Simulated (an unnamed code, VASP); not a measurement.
# SnS in two plane-wave programs, part 2 of 2

One calculation is typed for both programs; each brings its own data sets. How far apart do they land? The cell is taken from a series of runs on this material, whose earlier steps may have relaxed, scaled, displaced or heated it; both programs get it as it stands.

VASP 6.6.1 and the unnamed code.

So far: The starting structure; VASP: relaxation of cell and atoms, PBEsol, pair 1; the unnamed code: relaxation of cell and atoms, PBEsol, pair 1; Comparison.

## Step 5: VASP: relaxation of cell and atoms, PBEsol, pair 2

Level of this step: PBEsol; plane waves and PAW (Sn_d, S) (VASP).

The relaxed volume is the usual yardstick between codes: in a stiff, nearly cubic crystal its relative difference is about their pressure difference at one cell divided by the bulk modulus. This pair takes another cell of the material, with 4 atoms against 2 for the pair before.

INCAR

```
SYSTEM = SnS
PREC = Accurate
ENCUT = 500
EDIFF = 1E-07
NELM = 120
ISMEAR = 1
SIGMA = 0.2
LREAL = .FALSE.
ALGO = Normal
GGA = PS
NBANDS = 26
LORBIT = 11
LWAVE = .FALSE.
LCHARG = .FALSE.
ISIF = 3
IBRION = 2
NSW = 80
EDIFFG = -0.005
LASPH = .TRUE.
GGA_COMPAT = .FALSE.
NELMIN = 4
KPAR = 2
```

POSCAR

```
SnS
1.0
    3.8824830000      0.0000000000      0.0000000000
   -1.9412410000      3.3623290000      0.0000000000
    0.0000000000      0.0000000000      7.2874260000
Sn S
2 2
Direct
    0.0000000000      0.0000000000      0.5000000000
    0.0000000000      0.0000000000      0.0000000000
    0.6666666667      0.3333333333      0.2500000000
    0.3333333333      0.6666666667      0.7500000000
```

KPOINTS

```
Automatic mesh
0
Gamma
12 12 6
0 0 0
```

The projector-augmented-wave data sets are Sn_d and S (PBE family, release 64).

Run with:

```sh
mpirun -np 2 vasp_std
```

Numbers of over 12 decimals in the logs are rounded to 6 here.

Output:

```text
[banner, memory and clock lines left out]
running    2 mpi-ranks, on    1 nodes
[...]
[... a notice as in an earlier step ...]

 LDA part: xc-table for (Slater+PW92), standard interpolation
 POSCAR, INCAR and KPOINTS ok, starting setup
[...]
entering main loop
       N       E                     dE             d eps       ncg     rms          rms(c)
DAV:   1     0.353049315105E+03    0.35305E+03   -0.19001E+04  4020   0.199E+03
DAV:   2     0.301428833539E+02   -0.32291E+03   -0.31628E+03  4008   0.482E+02
DAV:   3    -0.169097135957E+02   -0.47053E+02   -0.45815E+02  4858   0.162E+02
DAV:   4    -0.192057028766E+02   -0.22960E+01   -0.22773E+01  4636   0.364E+01
[...]
DAV:  11    -0.187116790501E+02   -0.14641E-04   -0.54247E-05  5566   0.497E-02    0.120E-02
DAV:  12    -0.187116776623E+02    0.13878E-05   -0.96119E-06  5248   0.172E-02    0.444E-03
DAV:  13    -0.187116776508E+02    0.11478E-07   -0.92353E-07  3698   0.496E-03
   1 F= -.18711678E+02 E0= -.18711620E+02  d E =-.187117E+02
[...]
DAV:   6    -0.187117200760E+02    0.18332E-05   -0.10840E-06  4566   0.116E-02    0.987E-04
DAV:   7    -0.187117201697E+02   -0.93660E-07   -0.17413E-07  2534   0.507E-03
   2 F= -.18711720E+02 E0= -.18711677E+02  d E =-.425188E-04
 trial-energy change:   -0.000043  1 .order   -0.000045   -0.000142    0.000052
 step:   0.7161(harm=  0.7315)  dis= 0.00000  next Energy=   -18.711728 (dE=-0.500E-04)
[...]
N       E                     dE             d eps       ncg     rms          rms(c)
DAV:   1    -0.187118637357E+02   -0.14366E-03   -0.31505E-03  5010   0.718E-01    0.708E-02
DAV:   2    -0.187117509757E+02    0.11276E-03   -0.21833E-04  4774   0.181E-01    0.286E-02
DAV:   3    -0.187117272158E+02    0.23760E-04   -0.76436E-05  5078   0.108E-01    0.686E-03
DAV:   4    -0.187117272228E+02   -0.70431E-08   -0.37258E-06  5148   0.143E-02    0.280E-03
DAV:   5    -0.187117275255E+02   -0.30269E-06   -0.18833E-07  2926   0.360E-03    0.116E-03
DAV:   6    -0.187117278958E+02   -0.37031E-06   -0.10644E-07  2096   0.398E-03    0.282E-04
DAV:   7    -0.187117278455E+02    0.50345E-07   -0.35489E-08  2050   0.227E-03
   3 F= -.18711728E+02 E0= -.18711681E+02  d E =-.501946E-04
[...]
reached required accuracy - stopping structural energy minimisation
```

Parts of OUTCAR (step 5):

```text
  Total        0.0064133      0.0064133     -0.0055339      0.0000000      0.0000000     -0.0000000
  in kB        0.1078389      0.1078389     -0.0930527      0.0000000      0.0000000     -0.0000000
  external PRESSURE =       0.0408750 kB  Pullay stress =       0.0000000 kB

 POSITION                                       TOTAL-FORCE (eV/Angst)
 -----------------------------------------------------------------------------------
      0.00000      0.00000      3.64618        -0.000000      0.000000     -0.000000
      0.00000      0.00000      7.29235        -0.000000      0.000000     -0.000000
      1.94213      1.12129      1.82309         0.000000     -0.000000      0.000000
      0.00000      2.24258      5.46926        -0.000000      0.000000     -0.000000
 -----------------------------------------------------------------------------------
    total drift:                               -0.000000      0.000000      0.000000

  FREE ENERGIE OF THE ION-ELECTRON SYSTEM (eV)
  ---------------------------------------------------
  free  energy   TOTEN  =       -18.7117278455 eV

  energy  without entropy=      -18.7115861974  energy(sigma->0) =      -18.71168063

[... 1 part as in an earlier step ...]

[... 3 further parts left out ...]
[key lines of the parts left out:]
E-fermi :   6.9777
```

## Step 6: unnamed code: relaxation of cell and atoms, PBEsol, pair 2

The same cell, functional, mesh and smearing now go to the unnamed code, which takes its cutoff from its data sets.

The cell is taken from a series of runs on this material, whose earlier steps may have relaxed, scaled, displaced or heated it; both programs get it as it stands.

input.yaml

```yaml
crystal:
  lattice:
    - [3.8824829163, 0.0, 0.0]
    - [-1.9412414581, 3.3623288352, 0.0]
    - [0.0, 0.0, 7.2874261365]
  atoms:
    - { symbol: Sn, position: [0.0, 0.0, 0.5] }
    - { symbol: Sn, position: [0.0, 0.0, 0.0] }
    - { symbol: S, position: [0.6666666667, 0.3333333333, 0.25] }
    - { symbol: S, position: [0.3333333333, 0.6666666667, 0.75] }
kpoints:
  mp_grid: { grid: [12, 12, 6] }
hamiltonian:
  xc: pbesol
  pseudopotentials: { kind: paw, paw: { folder: soft_1 }, xc_functional: pbe }
scf:
  occupations: { method: methfessel_paxton, width: 0.2 }
output:
  forces: true
  stress: true
  eigenvalues: true
relax:
  adjacent_minimum: "off"
  f_tol: 0.001
  max_steps: 60
  cell: { stress_tol: 0.01 }
```

Run with:

```sh
dft run input.yaml --threads 4 --pin off --max-ram 10240MiB --backend cpu --events-out ev --progress --plain --runs-dir out
```

Output:

```text
[...]
Crystal: 4 atoms, lattice volume = 95.131 Å³
Basis set: ecut = 420 eV, 1885 PW (Γ), exchange–correlation on 54×54×100 points (8 copies of the dense FFT grid, shifted against one another)
Bands: 24, of which v1, the nominal top of the filled ones, is band 20 counted from 1 (19 counted from 0)
Symmetry: 24 space group operations
[...]
k-points: 76 of 864
[...]
--- Relaxed structure (4 steps of the walk, 4 accepted, 1 SCFs on fresh bases) ---
[...]
cell:  # Å, volume = 95.3295 Å³
    - [3.886698, -2.889893836320562e-11, 0.0]
    - [-1.943349, 3.365979, 0.0]
    - [0.0, 0.0, 7.286773]
  atoms:
    - { symbol: Sn, position: [0, 0, 0.5] }
    - { symbol: Sn, position: [0, 0, 0] }
    - { symbol: S, position: [0.666667, 0.333333, 0.25] }
    - { symbol: S, position: [0.333333, 0.666667, 0.750000] }
[key lines of the parts left out:]
SCF converged after 6 iterations
Free energy (F): -13670.948339 eV
Fermi energy:    9.108725 eV
P = ⅓ Tr σ = 0.0033 GPa (0.033 kbar)
```

It took 3.6 s on 4 threads of AMD EPYC 9B45 (Zen 5), shared host; peak memory 0.55 GiB.

## Step 7: Differences

Compared:

| quantity | unnamed code | VASP | difference |
| --- | --- | --- | --- |
| volume (Å³) | 95.33 | 95.28 | +0.05 % |
| edge a after relaxation, in the typed setting (Å) | 3.887 | 3.884 | +0.06 % |
| edge c after relaxation, in the typed setting (Å) | 7.287 | 7.292 | -0.08 % |

## Step 8: Summary of results

* difference in volume (relaxation of cell and atoms, PBEsol, pair 1): 9.2e-4 %
* difference in edge c after relaxation, in the typed setting (relaxation of cell and atoms, PBEsol, pair 2): -0.077 %

What this shows: The difference in edge c after relaxation, in the typed setting is -0.077 % (relaxation of cell and atoms, PBEsol, pair 2), within the 1.2 % picked in this series as the mark of a large difference, as far as the stopping tolerances let one tell. 1 further pair of this series is not shown here. How closely two codes agree says nothing of how well the functional describes the real material.

[Lines on the potential files, build, host, timing and source positions are cut from VASP's logs without a mark.]

[Logs are printed without paths, hosts, clocks, repeated set-up lines and the standing remarks that a program may print on its own settings, such as how far it seeks lower states.]

[Hosts, paths, dates, database ids (printed as entryN), source tags and the programs' standing remarks are cut or masked in the printed files.]

[VASP runs that did not converge can be left out without a line of their own.]
